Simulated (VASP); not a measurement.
# SnBr2 (P-3m1): band edges, masses and strain, part 3 of 11

The runs below take SnBr2 at its given cell and follow the band edges through several levels. The start is a computed cell from the Materials Project.

VASP 6.6.1, plane waves and PAW; the level of theory is named at each step.

So far, least gap on mesh and path (eV): step 3 (bands on a dense mesh) 1.75.

### Step 5. Bands with spin-orbit coupling

This step: PBEsol, spin-orbit coupling; plane waves and PAW (Sn_d, Br) (VASP 6.6.1).

Spin-orbit coupling can split and shift the band edges, more so for heavy elements, so the bands are solved again with spinors.

INCAR

```
SYSTEM = SnBr2
PREC = Accurate
ENCUT = 400
EDIFF = 1E-06
NELM = 100
ISMEAR = 0
SIGMA = 0.02
LREAL = .FALSE.
ALGO = Normal
GGA = PS
LNONCOLLINEAR = .TRUE.
MAGMOM = 0 0 0 0 0 0 0 0 0
NBANDS = 40
GGA_COMPAT = .FALSE.
LASPH = .TRUE.
LSORBIT = .TRUE.
LORBIT = 11
LWAVE = .FALSE.
LCHARG = .FALSE.
KPAR = 4
ISIF = 2
```

POSCAR

```
SnBr2
1.0
    4.3298098040      0.0000000000      0.0000000000
   -2.1649049020      3.7497252830      0.0000000000
    0.0000000000      0.0000000000      6.5599050000
Sn Br
1 2
Direct
    0.0000000000      0.0000000000      0.5000000000
    0.6666666670      0.3333333330      0.2505099440
    0.3333333330      0.6666666670      0.7494900560
```

KPOINTS

```
Automatic mesh
0
Gamma
8 8 4
0 0 0
```

KPOINTS_OPT

```
Line mode
16
Line-mode
Reciprocal
  0.00000000   0.00000000   0.00000000 GAMMA
  0.50000000   0.00000000   0.00000000 M

  0.50000000   0.00000000   0.00000000 M
  0.33333333   0.33333333   0.00000000 K

  0.33333333   0.33333333   0.00000000 K
  0.00000000   0.00000000   0.00000000 GAMMA

  0.00000000   0.00000000   0.00000000 GAMMA
  0.00000000   0.00000000   0.50000000 A

  0.00000000   0.00000000   0.50000000 A
  0.50000000   0.00000000   0.50000000 L

  0.50000000   0.00000000   0.50000000 L
  0.33333333   0.33333333   0.50000000 H

  0.33333333   0.33333333   0.50000000 H
  0.00000000   0.00000000   0.50000000 A

  0.50000000   0.00000000   0.50000000 L
  0.50000000   0.00000000   0.00000000 M

  0.33333333   0.33333333   0.00000000 K
  0.33333333   0.33333333   0.50000000 H
```

Potentials, in the order of the species: Sn_d and Br (PBE family, release 64).

Run with:

```
$ mpirun -np 4 vasp_ncl
```

Log:

```text
[... set-up lines as in an earlier step ...]
 entering main loop
       N       E                     dE             d eps       ncg     rms          rms(c)
DAV:   1     0.250266676790E+03    0.25027E+03   -0.10845E+04  2888   0.126E+03
DAV:   2     0.281660601229E+02   -0.22210E+03   -0.21188E+03  3040   0.353E+02
DAV:   3    -0.871279537595E+01   -0.36879E+02   -0.36107E+02  3360   0.143E+02
DAV:   4    -0.104610967951E+02   -0.17483E+01   -0.17403E+01  3312   0.367E+01
DAV:   5    -0.105045942758E+02   -0.43497E-01   -0.43489E-01  3624   0.583E+00    0.475E+00
DAV:   6    -0.102460437058E+02    0.25855E+00   -0.33648E-01  3864   0.492E+00    0.270E+00
DAV:   7    -0.102376998446E+02    0.83439E-02   -0.13210E-01  3664   0.208E+00    0.116E+00
DAV:   8    -0.102388385854E+02   -0.11387E-02   -0.94443E-03  3264   0.780E-01    0.569E-01
DAV:   9    -0.102396688363E+02   -0.83025E-03   -0.20750E-03  3288   0.425E-01    0.111E-01
DAV:  10    -0.102398006747E+02   -0.13184E-03   -0.32204E-04  3448   0.178E-01    0.447E-02
DAV:  11    -0.102398643898E+02   -0.63715E-04   -0.10312E-04  3312   0.647E-02    0.163E-02
DAV:  12    -0.102398668635E+02   -0.24737E-05   -0.69272E-06  3432   0.169E-02    0.644E-03
DAV:  13    -0.102398675175E+02   -0.65403E-06   -0.55875E-07  2232   0.574E-03
   1 F= -.10239868E+02 E0= -.10239868E+02  d E =-.326250E-19  mag=    -0.0000    -0.0000    -0.0000
 Start KPOINTS_OPT (optional k-point list driver)
k-point batch [1-35\144]
       N       E                     dE             ncg
DAV:   1    -0.309392118977E+03   -0.18727E+05     2928
DAV:   2    -0.801327019506E+04   -0.77039E+04     3008
DAV:   3    -0.926849062181E+04   -0.12552E+04     3440
DAV:   4    -0.932641169010E+04   -0.57921E+02     3320
DAV:   5    -0.932778405530E+04   -0.13724E+01     3456
DAV:   6    -0.932782473575E+04   -0.40680E-01     3720
DAV:   7    -0.932782615227E+04   -0.14165E-02     3752
DAV:   8    -0.932782618562E+04   -0.33346E-04     3448
DAV:   9    -0.932782618622E+04   -0.60368E-06     1952
[...]
k-point batch [141-144\144]
       N       E                     dE             ncg
DAV:   1     0.206634678053E+05   -0.30803E+04      344
DAV:   2     0.198015206144E+05   -0.86195E+03      336
DAV:   3     0.196641093411E+05   -0.13741E+03      392
DAV:   4     0.196582304719E+05   -0.58789E+01      400
DAV:   5     0.196580991497E+05   -0.13132E+00      408
DAV:   6     0.196580957531E+05   -0.33966E-02      416
DAV:   7     0.196580956347E+05   -0.11837E-03      400
DAV:   8     0.196580956288E+05   -0.59056E-05      424
DAV:   9     0.196580956288E+05   -0.41669E-07      224
```

Elapsed: 1.9 min, on 4 MPI ranks of Intel Xeon 6975P-C (Granite Rapids), shared host; peak memory 1.9 GiB.

OUTCAR, selected parts (step 5):

```text
   k-points           NKPTS =     35   k-points in BZ     NKDIM =     35   number of bands    NBANDS=     40

   NELECT =      28.0000    total number of electrons

 E-fermi :   1.3252

 k-point     1 :       0.0000    0.0000    0.0000
  band No.  band energies     occupation
    ...
     24      -0.4066      1.00000
     25      -0.0591      1.00000
     26      -0.0591      1.00000
     27       0.1219      1.00000
     28       0.1219      1.00000
     29       3.1962      0.00000
     30       3.1962      0.00000
     31       4.5577      0.00000
     32       4.5577      0.00000
     33       4.9485      0.00000
    ...

  Total       -0.2660228     -0.2660228     -0.0739967      0.0000000      0.0000000      0.0000000
  in kB       -4.0018756     -4.0018756     -1.1131594      0.0000000      0.0000000      0.0000000
  external PRESSURE =      -3.0389702 kB  Pullay stress =       0.0000000 kB

 POSITION                                       TOTAL-FORCE (eV/Angst)
 -----------------------------------------------------------------------------------
      0.00000      0.00000      3.27995         0.000000      0.000000      0.000000
      2.16490      1.24991      1.64332         0.000000      0.000000     -0.005051
     -0.00000      2.49982      4.91658        -0.000000      0.000000      0.005051
 -----------------------------------------------------------------------------------
    total drift:                               -0.000000      0.000000      0.000000

  FREE ENERGIE OF THE ION-ELECTRON SYSTEM (eV)
  ---------------------------------------------------
  free  energy   TOTEN  =       -10.2398675175 eV

  energy  without entropy=      -10.2398675175  energy(sigma->0) =      -10.23986752

 Spin-Orbit-Coupling matrix elements
 Ion:    1  E_soc:     -0.0733052
 Ion:    2  E_soc:     -0.0575149
 Ion:    3  E_soc:     -0.0575149

 magnetization (x)
# of ion       s       p       d       tot
------------------------------------------
    1       -0.000   0.000   0.000  -0.000
    2       -0.000   0.000   0.000   0.000
    3       -0.000   0.000   0.000  -0.000
--------------------------------------------------
tot         -0.000   0.000   0.000   0.000

 magnetization (y)
# of ion       s       p       d       tot
------------------------------------------
    1        0.000   0.000   0.000   0.000
    2       -0.000   0.000   0.000  -0.000
    3       -0.000   0.000   0.000  -0.000
--------------------------------------------------
tot         -0.000   0.000   0.000  -0.000

 magnetization (z)
# of ion       s       p       d       tot
------------------------------------------
    1       -0.000   0.000  -0.000  -0.000
    2        0.000   0.000   0.000   0.000
    3        0.000   0.000   0.000   0.000
--------------------------------------------------
tot         -0.000   0.000  -0.000  -0.000

[... 7 parts as in an earlier step ...]

[... 9 further parts left out ...]
```

LASPH is on here and off in the session's scalar semilocal runs, so a comparison with those holds both changes.

Numbers from this step:

- SCF cycles: 13
- bands: 40
- free energy (TOTEN): -10.24 eV
- Fermi energy: 1.325 eV
- pressure: -0.3039 GPa
- least gap on mesh and path: 1.705 eV
- least direct gap on mesh and path: 1.994 eV

The spin moment in the PAW sphere vanishes on all atoms.

On-site spin-orbit energy by atom:

| atom | on-site spin-orbit energy (eV) |
| --- | --- |
| Sn1 | -0.0733 |
| Br2 | -0.0575 |
| Br3 | -0.0575 |

Electronic bands along the path, in eV, zero at the valence-band top; v1 is the highest filled band, c1 the lowest empty one:

```
          point     v4     v3     v2     v1    c1    c2    c3    c4
              Γ  -1.34  -1.34  -1.15  -1.15  1.92  1.92  3.28  3.28
0.47 of the way  -1.42  -1.42  -0.28  -0.28  2.53  2.53  3.43  3.43
              M  -1.61  -1.61  -0.48  -0.48  2.67  2.67  4.02  4.02
0.47 of the way  -1.84  -1.84  -0.38  -0.38  3.22  3.22  4.08  4.08
              K  -2.06  -2.06  -0.35  -0.35  3.97  3.97  4.22  4.22
0.53 of the way  -1.47  -1.47  -0.22  -0.22  2.94  2.94  3.24  3.24
              Γ  -1.34  -1.34  -1.15  -1.15  1.92  1.92  3.28  3.28
0.47 of the way  -1.63  -1.63  -0.63  -0.63  1.83  1.83  3.23  3.23
              A  -1.59  -1.59  -0.29  -0.29  1.70  1.70  3.16  3.16
0.47 of the way  -1.71  -1.71  -0.35  -0.35  2.65  2.65  3.71  3.71
              L  -1.70  -1.70  -0.63  -0.63  2.89  2.89  4.09  4.09
0.47 of the way  -1.59  -1.59  -0.32  -0.32  3.18  3.18  3.89  3.89
              H  -1.54  -1.54   0.00   0.00  3.40  3.40  3.65  3.65
0.53 of the way  -1.73  -1.73  -0.27  -0.27  2.88  2.88  3.63  3.63
              A  -1.59  -1.59  -0.29  -0.29  1.70  1.70  3.16  3.16
      jump to L  -1.70  -1.70  -0.63  -0.63  2.89  2.89  4.09  4.09
0.53 of the way  -1.62  -1.62  -0.61  -0.61  2.78  2.78  4.11  4.11
              M  -1.61  -1.61  -0.48  -0.48  2.67  2.67  4.02  4.02
      jump to K  -2.06  -2.06  -0.35  -0.35  3.97  3.97  4.22  4.22
0.53 of the way  -1.76  -1.76  -0.15  -0.15  3.65  3.65  3.90  3.90
              H  -1.54  -1.54   0.00   0.00  3.40  3.40  3.65  3.65
```

Of the projections kept (Sn, Br), the largest for each band there; the rest of the weight can lie on other orbitals:

```csv
point,v4,v3,v2,v1,c1,c2,c3,c4
Γ,Br 0.94,Br 0.94,Br 0.69,Br 0.69,Sn 0.78,Sn 0.78,Sn 0.80,Sn 0.80
M,Br 0.97,Br 0.97,Br 0.68,Br 0.68,Sn 0.66,Sn 0.66,Sn 0.67,Sn 0.67
K,Br 0.97,Br 0.97,Br 0.68,Br 0.68,Sn 0.53,Sn 0.53,Sn 0.52,Sn 0.52
Γ,Br 0.94,Br 0.94,Br 0.69,Br 0.69,Sn 0.78,Sn 0.78,Sn 0.80,Sn 0.80
A,Br 0.97,Br 0.97,Br 0.72,Br 0.72,Sn 0.81,Sn 0.81,Sn 0.82,Sn 0.82
L,Br 0.96,Br 0.96,Br 0.68,Br 0.68,Sn 0.55,Sn 0.55,Sn 0.63,Sn 0.63
```

### Step 6. Effective masses with spin-orbit coupling

The masses are taken again with the coupling, at the edges of the step before.

INCAR: that of step 5 with these lines changed.

```diff
@@ -3,3 +3,3 @@
 ENCUT = 400
-EDIFF = 1E-06
+EDIFF = 1E-08
 NELM = 100
@@ -20,2 +20 @@
 KPAR = 4
-ISIF = 2
```

POSCAR is that of step 5.

KPOINTS is that of step 5.

KPOINTS_OPT

```
points round the band edges
26
Reciprocal
  0.3333333300   0.3333333300   0.5000000000 1
  0.0000000000   0.0000000000   0.5000000000 1
  0.3278204449   0.3360897725   0.5000000000 1
  0.3388462151   0.3305768875   0.5000000000 1
  0.3333333300   0.3285590315   0.5000000000 1
  0.3333333300   0.3381076285   0.5000000000 1
  0.3333333300   0.3333333300   0.4916476695 1
  0.3333333300   0.3333333300   0.5083523305 1
  0.3126600110   0.3436699895   0.5000000000 1
  0.3540066490   0.3229966705   0.5000000000 1
  0.3333333300   0.3154297106   0.5000000000 1
  0.3333333300   0.3512369494   0.5000000000 1
  0.3333333300   0.3333333300   0.4686787608 1
  0.3333333300   0.3333333300   0.5313212392 1
 -0.0055128851   0.0027564425   0.5000000000 1
  0.0055128851  -0.0027564425   0.5000000000 1
  0.0000000000  -0.0047742985   0.5000000000 1
  0.0000000000   0.0047742985   0.5000000000 1
  0.0000000000   0.0000000000   0.4916476695 1
  0.0000000000   0.0000000000   0.5083523305 1
 -0.0206733190   0.0103366595   0.5000000000 1
  0.0206733190  -0.0103366595   0.5000000000 1
  0.0000000000  -0.0179036194   0.5000000000 1
  0.0000000000   0.0179036194   0.5000000000 1
  0.0000000000   0.0000000000   0.4686787608 1
  0.0000000000   0.0000000000   0.5313212392 1
```

Run with:

```
$ mpirun -np 4 vasp_ncl
```

Log:

```text
[... set-up lines as in an earlier step ...]
 entering main loop
       N       E                     dE             d eps       ncg     rms          rms(c)
[... 11 cycles as in an earlier step ...]
DAV:  12    -0.102398668689E+02   -0.24791E-05   -0.69817E-06  3808   0.169E-02    0.647E-03
DAV:  13    -0.102398675210E+02   -0.65218E-06   -0.57379E-07  3136   0.560E-03    0.353E-03
DAV:  14    -0.102398683423E+02   -0.82130E-06   -0.10668E-06  2992   0.792E-03    0.118E-03
DAV:  15    -0.102398683407E+02    0.16189E-08   -0.86276E-08  3032   0.219E-03
   1 F= -.10239868E+02 E0= -.10239868E+02  d E =-.309939E-19  mag=    -0.0000     0.0000    -0.0000
 Start KPOINTS_OPT (optional k-point list driver)
k-point batch [1-26\26]
       N       E                     dE             ncg
DAV:   1    -0.242431251256E+02   -0.12556E+05     2248
DAV:   2    -0.576791078740E+04   -0.57437E+04     2280
DAV:   3    -0.673257967844E+04   -0.96467E+03     2480
DAV:   4    -0.677781929943E+04   -0.45240E+02     2448
DAV:   5    -0.677898601312E+04   -0.11667E+01     2768
DAV:   6    -0.677901869242E+04   -0.32679E-01     2608
DAV:   7    -0.677902013040E+04   -0.14380E-02     2944
DAV:   8    -0.677902017862E+04   -0.48224E-04     2784
DAV:   9    -0.677902017993E+04   -0.13062E-05     2920
DAV:  10    -0.677902017993E+04   -0.70859E-08     1624
```

Elapsed: 60 s, on 4 MPI ranks; peak memory 1.9 GiB; 3.4 min of CPU time.

OUTCAR, selected parts (step 6):

```text
   NELECT =      28.0000    total number of electrons

 E-fermi :   1.3254

 k-point     1 :       0.0000    0.0000    0.0000
  band No.  band energies     occupation
    ...
     24      -0.4066      1.00000
     25      -0.0590      1.00000
     26      -0.0590      1.00000
     27       0.1221      1.00000
     28       0.1221      1.00000
     29       3.1965      0.00000
     30       3.1965      0.00000
     31       4.5579      0.00000
     32       4.5579      0.00000
     33       4.9487      0.00000
    ...

  Total       -0.2714153     -0.2714153     -0.0794723     -0.0000000     -0.0000000      0.0000000
  in kB       -4.0829971     -4.0829971     -1.1955302     -0.0000000     -0.0000000      0.0000000
  external PRESSURE =      -3.1205081 kB  Pullay stress =       0.0000000 kB

 POSITION                                       TOTAL-FORCE (eV/Angst)
 -----------------------------------------------------------------------------------
      0.00000      0.00000      3.27995         0.000000      0.000000      0.000000
      2.16490      1.24991      1.64332         0.000000     -0.000000     -0.005377
     -0.00000      2.49982      4.91658        -0.000000      0.000000      0.005377
 -----------------------------------------------------------------------------------
    total drift:                               -0.000000      0.000000      0.000000

  FREE ENERGIE OF THE ION-ELECTRON SYSTEM (eV)
  ---------------------------------------------------
  free  energy   TOTEN  =       -10.2398683407 eV

  energy  without entropy=      -10.2398683407  energy(sigma->0) =      -10.23986834

 Spin-Orbit-Coupling matrix elements
 Ion:    1  E_soc:     -0.0733063
 Ion:    2  E_soc:     -0.0575131
 Ion:    3  E_soc:     -0.0575131

 magnetization (x)
# of ion       s       p       d       tot
------------------------------------------
    1        0.000   0.000   0.000   0.000
    2       -0.000   0.000   0.000   0.000
    3       -0.000   0.000   0.000   0.000
--------------------------------------------------
tot         -0.000   0.000   0.000   0.000

 magnetization (y)
# of ion       s       p       d       tot
------------------------------------------
    1        0.000   0.000   0.000   0.000
    2        0.000  -0.000  -0.000  -0.000
    3        0.000  -0.000  -0.000  -0.000
--------------------------------------------------
tot          0.000  -0.000  -0.000  -0.000

[... 10 parts as in an earlier step ...]

[... 8 further parts left out ...]
```

This step gave:

| Item | Value |
| --- | --- |
| SCF cycles | 15 |
| pressure | -0.3121 GPa |

The spin moment in the PAW sphere vanishes on all atoms.

On-site spin-orbit energy by atom:

```
atom  on-site spin-orbit energy (eV)
 Sn1                         -0.0733
 Br2                         -0.0575
 Br3                         -0.0575
```

Central differences; holes have negative curvature. Effective masses along the Cartesian axes:

```csv
edge,band from the gap,direction,step (Å⁻¹),mass (electron masses)
VBM,-1,x,0.008,-0.8641
VBM,-2,x,0.008,-0.8641
VBM,-1,y,0.008,-0.8641
VBM,-2,y,0.008,-0.8641
VBM,-1,z,0.008,-1.068
VBM,-2,z,0.008,-1.068
VBM,-1,x,0.03,-0.8826
VBM,-2,x,0.03,-0.8826
VBM,-1,y,0.03,-0.8823
VBM,-2,y,0.03,-0.8823
VBM,-1,z,0.03,-1.071
VBM,-2,z,0.03,-1.071
CBM,1,x,0.008,0.2979
CBM,2,x,0.008,0.2979
CBM,1,y,0.008,0.298
CBM,2,y,0.008,0.298
CBM,1,z,0.008,1.436
CBM,2,z,0.008,1.436
CBM,1,x,0.03,0.2995
CBM,2,x,0.03,0.2995
CBM,1,y,0.03,0.2995
CBM,2,y,0.03,0.2995
CBM,1,z,0.03,1.446
CBM,2,z,0.03,1.446
```

(Continued in part 4 of 11.)

[Lines on the potential files, build, host, timing and source positions are cut from VASP's logs without a mark.]

[Logs are printed without paths, hosts, clocks, repeated set-up lines and the standing remarks that a program may print on its own settings, such as how far it seeks lower states.]

[Hosts, paths, dates, database ids (printed as entryN), source tags and the programs' standing remarks are cut or masked in the printed files.]

[In band tables of VASP the shares of atoms and orbitals are scaled to a sum of 1 inside the atoms' spheres.]

[Gaps and slopes under strain along one axis are those of the sampled path and mesh points; where strain splits equal valleys, another of them can be the edge.]
